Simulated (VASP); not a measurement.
# ScIn in VASP: settings compared

One slab, ScIn, is run at these levels: PBE+TS, PBEsol; tasks: relaxation of the atoms.

Program: VASP 6.6.1. These are calculated values, not measurements. Logs are shortened: lines on timing, memory, paths and dates and some standing lists are left out, and cuts for length are marked.

## Step 1: The slab as given

The cell holds a slab with vacuum, 6 atoms: a = 3.195 Å, b = 3.195 Å, c = 25.949 Å, α = 90.00°, β = 90.00°, γ = 90.00°.

## Step 2: Relaxation of the atoms, PBE+TS

Contents of INCAR:

```
  PREC = Accurate
  ENCUT = 520
  EDIFF = 1E-6
  ISMEAR = -1
  SIGMA = 0.05
  LREAL = False
  LASPH = True
  NELM = 100
  ALGO = Fast
  ISIF = 2
  LWAVE = False
  LCHARG = False
  LDIPOL = True
  IDIPOL = 3
  DIPOL = 0.5 0.5 0.500
  GGA = PE
  IVDW = 2
  IBRION = 2
  NSW = 60
  EDIFFG = -0.005
```

Contents of KPOINTS:

```
Automatic mesh
0
Gamma
  6 6 1
```

Contents of POSCAR:

```
ScIn
1.0
    3.1949435800      0.0000000000      0.0000000000
    0.0000000000      3.1949435800      0.0000000000
    0.0000000000      0.0000000000     25.9493383500
In Sc
3 3
Selective dynamics
Direct
    0.5000000000      0.5000000000      0.2890247103  F F F
    0.5000000000      0.5000000000      0.4578049421  F F F
    0.5000000000      0.5000000000      0.6265851738  T T T
    0.0000000000      0.0000000000      0.3734148262  F F F
    0.0000000000      0.0000000000      0.5421950579  T T T
    0.0000000000      0.0000000000      0.7109752897  T T T
```

Potentials or basis: VASP PAW PBE potentials, release 64 (In_d, Sc_sv).

Command:

```sh
> cat potpaw_PBE.64/In_d/POTCAR potpaw_PBE.64/Sc_sv/POTCAR > POTCAR
> mpirun -np 1 vasp_std > vasp.out
```

OUTCAR:

```text
PREC = Accurate
   ENCUT = 520
   EDIFF = 1E-6
   ISMEAR = -1
   LREAL = False
   LASPH = True
   NELM = 100
   ISIF = 2
   GGA = PE
   IVDW = 2
   IBRION = 2
   NSW = 60
   EDIFFG = -0.005
  IVDW =   2

 ion  position               nearest neighbor table
   1  0.500  0.500  0.289-   4 3.15   4 3.15   4 3.15   4 3.15
   2  0.500  0.500  0.458-   5 3.15   5 3.15   5 3.15   5 3.15   4 3.15   4 3.15   4 3.15   4 3.15

   3  0.500  0.500  0.627-   5 3.15   6 3.15   5 3.15   6 3.15   5 3.15   6 3.15   5 3.15   6 3.15

   4  0.000  0.000  0.373-   1 3.15   2 3.15   1 3.15   2 3.15   1 3.15   2 3.15   1 3.15   2 3.15

   5  0.000  0.000  0.542-   2 3.15   2 3.15   2 3.15   2 3.15   3 3.15   3 3.15   3 3.15   3 3.15

   6  0.000  0.000  0.711-   3 3.15   3 3.15   3 3.15   3 3.15

  LATTYP: Found a simple tetragonal cell.
 ALAT       =     3.1949435800
 C/A-ratio  =     8.1220020636

  Lattice vectors:

 A1 = (   3.1949435800,   0.0000000000,   0.0000000000)
 A2 = (   0.0000000000,   3.1949435800,   0.0000000000)
 A3 = (   0.0000000000,   0.0000000000,  25.9493383500)

Analysis of symmetry for initial positions (statically):
=====================================================================
 Subroutine PRICEL returns:
 Original cell was already a primitive cell.

 Routine SETGRP: Setting up the symmetry group for a
 simple tetragonal supercell.

 Subroutine GETGRP returns: Found  8 space group operations
 (whereof  8 operations were pure point group operations)
 out of a pool of 16 trial point group operations.

The static configuration has the point symmetry C_4v.

Analysis of symmetry for dynamics (positions and initial velocities):
=====================================================================
 Subroutine PRICEL returns:
 Original cell was already a primitive cell.

 Routine SETGRP: Setting up the symmetry group for a
 simple tetragonal supercell.

 Subroutine GETGRP returns: Found  8 space group operations
 (whereof  8 operations were pure point group operations)
 out of a pool of 16 trial point group operations.

The dynamic configuration has the point symmetry C_4v.

Analysis of constrained symmetry for selective dynamics:
=====================================================================
 Subroutine PRICEL returns:
 Original cell was already a primitive cell.

 Routine SETGRP: Setting up the symmetry group for a
 simple tetragonal supercell.

 Subroutine GETGRP returns: Found  8 space group operations
 (whereof  8 operations were pure point group operations)
 out of a pool of 16 trial point group operations.

The constrained configuration has the point symmetry C_4v.

 Subroutine INISYM returns: Found  8 space group operations
 (whereof  8 operations are pure point group operations),
 and found     1 'primitive' translations

----------------------------------------------------------------------------------------

                                     Primitive cell

  volume of cell :     264.8821

  direct lattice vectors                    reciprocal lattice vectors
     3.194943580  0.000000000  0.000000000     0.312994573  0.000000000  0.000000000
     0.000000000  3.194943580  0.000000000     0.000000000  0.312994573  0.000000000
     0.000000000  0.000000000 25.949338350     0.000000000  0.000000000  0.038536628

  length of vectors
     3.194943580  3.194943580 25.949338350     0.312994573  0.312994573  0.038536628

  position of ions in fractional coordinates (direct lattice)
     0.500000000  0.500000000  0.289024710
     0.500000000  0.500000000  0.457804942
     0.500000000  0.500000000  0.626585174
     0.000000000  0.000000000  0.373414826
     0.000000000  0.000000000  0.542195058
     0.000000000  0.000000000  0.710975290

  ion indices of the primitive-cell ions
   primitive index   ion index
                 1           1
                 2           2
                 3           3
                 4           4
                 5           5
                 6           6

----------------------------------------------------------------------------------------

 KPOINTS: Automatic mesh

Automatic generation of k-mesh.
 Grid dimensions read from file:
 generate k-points for:    6    6    1

 Generating k-lattice:

  Cartesian coordinates                     Fractional coordinates (reciprocal lattice)
     0.052165762  0.000000000  0.000000000     0.166666667  0.000000000  0.000000000
     0.000000000  0.052165762  0.000000000     0.000000000  0.166666667  0.000000000
     0.000000000  0.000000000  0.038536628     0.000000000  0.000000000  1.000000000

  Length of vectors
     0.052165762  0.052165762  0.038536628

  Shift w.r.t. Gamma in fractional coordinates (k-lattice)
     0.000000000  0.000000000  0.000000000

 Subroutine IBZKPT returns following result:
 ===========================================

 Found     10 irreducible k-points:

 Following reciprocal coordinates:
            Coordinates               Weight
  0.000000  0.000000  0.000000      1.000000
  0.166667  0.000000  0.000000      4.000000
  0.333333  0.000000  0.000000      4.000000
  0.500000  0.000000  0.000000      2.000000
  0.166667  0.166667  0.000000      4.000000
  0.333333  0.166667  0.000000      8.000000
  0.500000  0.166667  0.000000      4.000000
  0.333333  0.333333  0.000000      4.000000
  0.500000  0.333333  0.000000      4.000000
  0.500000  0.500000  0.000000      1.000000
   k-points           NKPTS =     10   k-points in BZ     NKDIM =     10   number of bands    NBANDS=     43
   number of dos      NEDOS =    301   number of ions     NIONS =      6
   total plane-waves  NPLWV = 112896
   dimension x,y,z NGX =    24 NGY =   24 NGZ =  196
   dimension x,y,z NGXF=    48 NGYF=   48 NGZF=  392
   ions per type =               3   3
   NGX,Y,Z   is equivalent  to a cutoff of  12.49, 12.49, 12.56 a.u.
   NGXF,Y,Z  is equivalent  to a cutoff of  24.98, 24.98, 25.11 a.u.
 SYSTEM =  unknown system
   PREC   = accura    normal or accurate (medium, high low for compatibility)
   ISTART =      0    job   : 0-new  1-cont  2-samecut
   ICHARG =      2    charge: 1-file 2-atom 10-const
   ISPIN  =      1    spin polarized calculation?
   LNONCOLLINEAR =      F non collinear calculations
   LSORBIT =      F    spin-orbit coupling
   LASPH  =      T    aspherical Exc in radial PAW
   ENCUT  =  520.0 eV  38.22 Ry    6.18 a.u.   5.94  5.94 48.25*2*pi/ulx,y,z
   NELM   =    100;   NELMIN=  2; NELMDL= -5     # of ELM steps
   EDIFF  = 0.1E-05   stopping-criterion for ELM
   LREAL  =      F    real-space projection
   EDIFFG = -.5E-02   stopping-criterion for IOM
   NSW    =     60    number of steps for IOM
   IBRION =      2    ionic relax: 0-MD 1-quasi-New 2-CG
   NFREE  =      1    steps in history (QN), initial steepest desc. (CG)
   ISIF   =      2    stress and relaxation
   ISYM   =      2    0-nonsym 1-usesym 2-fastsym
   POTIM  = 0.5000    time-step for ionic-motion
   TEBEG  =    0.0;   TEEND  =   0.0 temperature during run
   PSTRESS=    0.0 pullay stress
   NELECT =      72.0000    total number of electrons
   NUPDOWN=      -1.0000    fix difference up-down
   EMIN   =  10.00;   EMAX   =-10.00  energy-range for DOS
   EFERMI =   0.00;   METHOD = LEGACY
   ISMEAR =    -1;   SIGMA  =   0.05  broadening in eV -4-tet -1-fermi 0-gaus
   EFERMI_NEDOS =   21; number of points for ismear=-14 and -15
   IALGO  =     68    algorithm
   IMIX   =      4    mixing-type and parameters
     AMIX     =   0.40;   BMIX     =  1.00
     AMIX_MAG =   1.60;   BMIX_MAG =  1.00
  volume/ion in A,a.u.               =      44.15       297.92
  Fermi-wavevector in a.u.,A,eV,Ry     =   1.060477  2.004012 15.301281  1.124612
  Thomas-Fermi vector in A             =   2.195860
   LORBIT       =      0    0 simple, 1 ext, 2 COOP (PROOUT), +10 PAW based schemes
   GGA     = PE    functional components
   LHFCALC =     F    Hartree Fock is set to
   AEXX    =    0.0000 exact exchange contribution
   IVDW    =     2    specifies the selected vdW correction
   LEPSILON=     F    determine dielectric tensor
   LRPA    =     F    only Hartree local field effects (RPA)
 conjugate gradient relaxation of ions
 non-spin polarized calculation
 RMM-DIIS sequential band-by-band and
  energy-cutoff  :      520.00
  volume of cell :      264.88
 maximum number of plane-waves:      7216
 NGX is ok and might be reduce to    24
   NGX = 11   NGY = 11   NGZ = 97

--------------------------------------- Ionic step        1  -------------------------------------------

 number of electron      72.0000027 magnetization

 Free energy of the ion-electron system (eV)
  ---------------------------------------------------
  ext. energy  EPLUGINS =         0.00000000
  ---------------------------------------------------
  free energy    TOTEN  =       -27.23977114 eV

  energy without entropy =      -27.16497700  energy(sigma->0) =      -27.20237407

------------------------ aborting loop because EDIFF is reached ----------------------------------------

  Tkatchenko/Scheffler method for vdW energy calculation

  Number of pair interactions contributing to vdW energy:   40772
[... 123 lines left out ...]
  FREE ENERGIE OF THE ION-ELECTRON SYSTEM (eV)
  ---------------------------------------------------
  free  energy   TOTEN  =       -30.4286801497 eV

  energy  without entropy=      -30.3535903847  energy(sigma->0) =      -30.39113527

[... ionic steps 4 to 17 ...]

--------------------------------------- Ionic step       18  -------------------------------------------

 number of electron      72.0000033 magnetization

------------------------ aborting loop because EDIFF is reached ----------------------------------------
[... 43 lines left out ...]
 number of electron      72.0000033 magnetization

------------------------ aborting loop because EDIFF is reached ----------------------------------------

 vacuum level on the upper side and lower side of the slab       (xc-potential included)        -0.257         0.016

  Tkatchenko/Scheffler method for vdW energy calculation

  Number of pair interactions contributing to vdW energy:   40692

  Edisp (eV):   -3.28082
[... 29 lines left out ...]
  FREE ENERGIE OF THE ION-ELECTRON SYSTEM (eV)
  ---------------------------------------------------
  free  energy   TOTEN  =       -30.4684367534 eV

  energy  without entropy=      -30.3935351361  energy(sigma->0) =      -30.43098594

 dipolmoment           0.000000      0.000000      0.045845 electrons x Angstroem

--------------------------------------- Ionic step       20  -------------------------------------------

 number of electron      72.0000033 magnetization

 dipolmoment           0.000000      0.000000     -0.015213 electrons x Angstroem

 Free energy of the ion-electron system (eV)
  ---------------------------------------------------
  ext. energy  EPLUGINS =         0.00000000
  ---------------------------------------------------
  free energy    TOTEN  =       -27.18762744 eV

  energy without entropy =      -27.11272834  energy(sigma->0) =      -27.15017789

 E-fermi :   1.6254     XC(G=0):  -6.0964

 val. band max:        1.6160036724   @ k =   0.5000   0.0000   0.0000
 cond. band min:       1.6295481052   @ k =   0.5000   0.1667   0.0000
 fundamental gap:      0.0135444328
 Fermi energy:         1.6253710029

 k-point     1 :       0.0000    0.0000    0.0000
  band No.  band energies     occupation
      1     -48.3958      2.00000
      2     -48.1136      2.00000
      3     -48.0199      2.00000
      4     -27.1676      2.00000
      5     -26.8400      2.00000
      6     -26.8371      2.00000
[... 449 lines left out ...]
     42       2.9296      0.00000
     43       3.6849      0.00000

------------------------ aborting loop because EDIFF is reached ----------------------------------------

 vacuum level on the upper side and lower side of the slab       (xc-potential included)        -0.280        -0.008

  Hirshfeld charges:
            ion         q(e)
   ------------------------------
      1     In      -0.05667283
      2     In      -0.15486712
      3     In      -0.19013040
      4     Sc       0.13590917
      5     Sc       0.15148813
      6     Sc       0.11427305
[... 35 lines left out ...]
  FREE ENERGIE OF THE ION-ELECTRON SYSTEM (eV)
  ---------------------------------------------------
  free  energy   TOTEN  =       -30.4684280318 eV

  energy  without entropy=      -30.3935289355  energy(sigma->0) =      -30.43097848

 reached required accuracy - stopping structural energy minimisation

 vacuum level on the upper side and lower side of the slab         5.278         5.551
```

Run time: 35 min. Hardware: 1 thread of AMD EPYC 9R45 (Zen 5), shared host; peak memory 0.37 GiB.

What came out:

```
Free energy                : -30.4684 eV
Energy gained by relaxing  : 9.2 meV/atom
Ionic steps                : 20
Band gap on the k mesh     : none (metal or under the smearing width)
Hirshfeld charges          : In -0.06, -0.15, -0.19; Sc +0.14, +0.15, +0.11 e
Dispersion energy per atom : -0.547 eV
```

Step by step:
```
step  energy change (eV)  largest force (eV/Å)  pressure (GPa)
   1              0.0000                0.4190           -2.61
   2             -0.0047                0.4193           -2.57
   3             -0.0153                0.4187           -2.45
   4             -0.0195                0.4365           -2.17
   5             -0.0207                0.4200           -2.25
   6             -0.0260                0.4209           -2.20
   7             -0.0372                0.4128           -2.07
   8             -0.0392                0.4078           -1.79
   9             -0.0417                0.4094           -1.89
  10             -0.0490                0.4216           -1.83
  11             -0.0551                0.4564           -1.65
  12             -0.0552                0.4535           -1.66
  13             -0.0551                0.4542           -1.66
  14             -0.0551                0.4527           -1.65
  15             -0.0552                0.4530           -1.65
  16             -0.0551                0.4524           -1.65
  17             -0.0551                0.4534           -1.65
  18             -0.0551                0.4530           -1.65
  19             -0.0551                0.4528           -1.64
  20             -0.0551                0.4535           -1.64
```

Final structure:
```yaml
crystal:
  lattice:
    - [3.19494, 0.00000, 0.00000]
    - [0.00000, 3.19494, 0.00000]
    - [0.00000, 0.00000, 25.94934]
  atoms:
    - { symbol: In, position: [0.50000, 0.50000, 0.28902] }
    - { symbol: In, position: [0.50000, 0.50000, 0.45780] }
    - { symbol: In, position: [0.50000, 0.50000, 0.61795] }
    - { symbol: Sc, position: [0.00000, 0.00000, 0.37341] }
    - { symbol: Sc, position: [0.00000, 0.00000, 0.53773] }
    - { symbol: Sc, position: [0.00000, 0.00000, 0.69737] }
```

Caveat: atom-pairwise D2, TS and ULG terms overbind metals.

## Step 3: Relaxation of the atoms, PBEsol (the (0 0 1) slab of ScIn, cut from the database cell, not relaxed)

Contents of INCAR:

```
SYSTEM = ScIn
PREC = Accurate ; ENCUT = 520
EDIFF = 1E-6 ; ISMEAR = 0
SIGMA = 0.05 ; LREAL = .FALSE.
LASPH = .TRUE. ; NELM = 100
ALGO = Normal ; ISIF = 2
LWAVE = .FALSE. ; LCHARG = .FALSE.
LDIPOL = .TRUE. ; IDIPOL = 3
DIPOL = 0.5 0.5 0.500 ; GGA = PS
IBRION = 2 ; NSW = 40
EDIFFG = -0.02
```

Contents of KPOINTS:

```
regular mesh
0
G
  8 8 1
  0 0 0
```

POSCAR is that of step 2.

Potentials or basis: VASP PAW PBE potentials, release 64 (In_d, Sc_sv).

Command:

```sh
> cat potpaw_PBE.64/In_d/POTCAR potpaw_PBE.64/Sc_sv/POTCAR > POTCAR
> mpirun -np 1 vasp_std > vasp.out
```

OUTCAR:

```text
SYSTEM = ScIn
   PREC = Accurate
   ENCUT = 520
   EDIFF = 1E-6
   ISMEAR = 0
   LREAL = .FALSE.
   LASPH = .TRUE.
   NELM = 100
   ISIF = 2
   GGA = PS
   IBRION = 2
   NSW = 40
   EDIFFG = -0.02

 ion  position               nearest neighbor table
   1  0.500  0.500  0.289-   4 3.15   4 3.15   4 3.15   4 3.15
   2  0.500  0.500  0.458-   5 3.15   5 3.15   5 3.15   5 3.15   4 3.15   4 3.15   4 3.15   4 3.15

   3  0.500  0.500  0.627-   5 3.15   6 3.15   5 3.15   6 3.15   5 3.15   6 3.15   5 3.15   6 3.15

   4  0.000  0.000  0.373-   1 3.15   2 3.15   1 3.15   2 3.15   1 3.15   2 3.15   1 3.15   2 3.15

   5  0.000  0.000  0.542-   2 3.15   2 3.15   2 3.15   2 3.15   3 3.15   3 3.15   3 3.15   3 3.15

[... 416 lines left out ...]
  free energy    TOTEN  =       -29.69366612 eV

  energy without entropy =      -29.68164565  energy(sigma->0) =      -29.68765589

 E-fermi :   1.4408     XC(G=0):  -6.1587

 val. band max:        1.4366829317   @ k =   0.1250   0.1250   0.0000
 cond. band min:       1.4691402161   @ k =   0.1250   0.0000   0.0000
 fundamental gap:      0.0324572844
 Fermi energy:         1.4407529403

 k-point     1 :       0.0000    0.0000    0.0000
  band No.  band energies     occupation
      1     -48.2954      2.00000
      2     -48.0573      2.00000
      3     -47.9655      2.00000
      4     -27.1408      2.00000
      5     -26.8528      2.00000
      6     -26.8289      2.00000
[... 679 lines left out ...]
     42       2.8150      0.00000
     43       3.5681      0.00000

------------------------ aborting loop because EDIFF is reached ----------------------------------------

 vacuum level on the upper side and lower side of the slab       (xc-potential included)        -0.323         0.190

  FORCE on cell =-STRESS in cart. coord.  units (eV):
  Direction    XX          YY          ZZ          XY          YZ          ZX
  --------------------------------------------------------------------------------------
  -------------------------------------------------------------------------------------
  Total       -1.5101083     -1.5101083     -1.3103723      0.0000000     -0.0000000      0.0000000
  in kB       -9.1341053     -9.1341053     -7.9259736      0.0000000     -0.0000000      0.0000000
  external PRESSURE =      -8.7313947 kB  Pullay stress =       0.0000000 kB
[... 21 lines left out ...]
  FREE ENERGIE OF THE ION-ELECTRON SYSTEM (eV)
  ---------------------------------------------------
  free  energy   TOTEN  =       -29.6936661249 eV

  energy  without entropy=      -29.6816456458  energy(sigma->0) =      -29.68765589

 reached required accuracy - stopping structural energy minimisation

 vacuum level on the upper side and lower side of the slab         5.203         5.735
```

Run time: 53 min. Hardware: 1 thread of AMD EPYC 7R43 (Zen 3), shared host; peak memory 0.38 GiB.

Results:

| Property | Result |
| --- | --- |
| Free energy | -29.6937 eV |
| Energy gained by relaxing | 7.9 meV/atom |
| Ionic steps | 13 |
| Band gap on the k mesh | none (metal or under the smearing width) |

Step by step:
```csv
step,energy change (eV),largest force (eV/Å),pressure (GPa)
1,0.0000,0.3758,-1.70
2,-0.0067,0.3196,-1.66
3,-0.0184,0.2939,-1.50
4,-0.0192,0.2958,-1.45
5,-0.0241,0.2934,-1.40
6,-0.0308,0.2921,-1.23
7,-0.0367,0.2908,-1.18
8,-0.0464,0.2963,-1.01
9,-0.0466,0.2991,-0.97
10,-0.0474,0.3046,-0.88
11,-0.0474,0.3042,-0.89
12,-0.0476,0.3023,-0.86
13,-0.0476,0.3035,-0.87
```

Final structure:
```
In Sc
1.0
     3.19494    0.00000    0.00000
     0.00000    3.19494    0.00000
     0.00000    0.00000   25.94934
In Sc
3 3
Cartesian
  1.5975 1.5975 7.5000
  1.5975 1.5975 11.8797
  1.5975 1.5975 16.0942
  0.0000 0.0000 9.6899
  0.0000 0.0000 13.9857
  0.0000 0.0000 18.1512
```

Caveat: the PAW data sets were made with another functional, which shifts forces and pressure a little.
